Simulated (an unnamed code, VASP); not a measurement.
## MgGeP2: VASP beside the unnamed code

```xyz
8
Lattice="-2.8652 2.8652 5.3120 2.8652 -2.8652 5.3120 2.8940 2.8940 -5.3120" Properties=species:S:1:pos:R:3 pbc="T T T"
Ge    0.0144    2.8796    2.6560
Ge    0.0000    0.0000    0.0000
P    -1.4317    1.6079    3.9840
P     4.3258    1.2861   -1.3280
P     1.2717    1.4461    1.3280
P     1.6223    1.4479    6.6400
Mg    2.8796    0.0144    2.6560
Mg    0.0000    0.0000    5.3120
```

Change from the starting cell: strain = 0.01.

Alike in both runs: task relaxation of the atoms; functional PBE; k mesh 5 × 5 × 5; occupations fermi-dirac, width 0.05 eV; no spin polarisation.

```csv
,VASP,unnamed code
version,VASP 6.6.1,unnamed code
potentials or method,"VASP PAW PBE potentials, release 64 (Ge_d, P, Mg)",unnamed-code PAW
plane-wave cutoff (eV),520,420
valence electrons in the cell,52,68
```

```csv
,VASP,unnamed code,unnamed code less VASP
"gap on the k mesh at the Fermi level, each at its own relaxed structure (eV)",1.46,1.46,+0.001
```

The two sets of potentials don't hold the same shells in valence.

Caveats: an odd mesh through Γ misses points on the zone boundary, where band edges often lie (VASP); odd divisions of the mesh miss points on the zone boundary, where band edges often lie, so the gap on the mesh can be too wide (unnamed code).

Run times:

|  | VASP | unnamed code |
| --- | --- | --- |
| wall time | not given | 14 s |
| run on | 1 core | 4 threads |
| processor | Intel Xeon Platinum 8375C (Ice Lake) | Arm Neoverse V2 |
| launch command | `mpirun -np 1 vasp_std > vasp.out` | `dft run input.yaml --threads 4 --pin off --max-ram 11264MiB --backend cpu --events-out ev --progress --plain --runs-dir out` |

Each run was timed once on a host shared with other jobs, which can slow it. The unnamed code's time covers its whole relaxation, of 4 steps. The unnamed code was a development build.
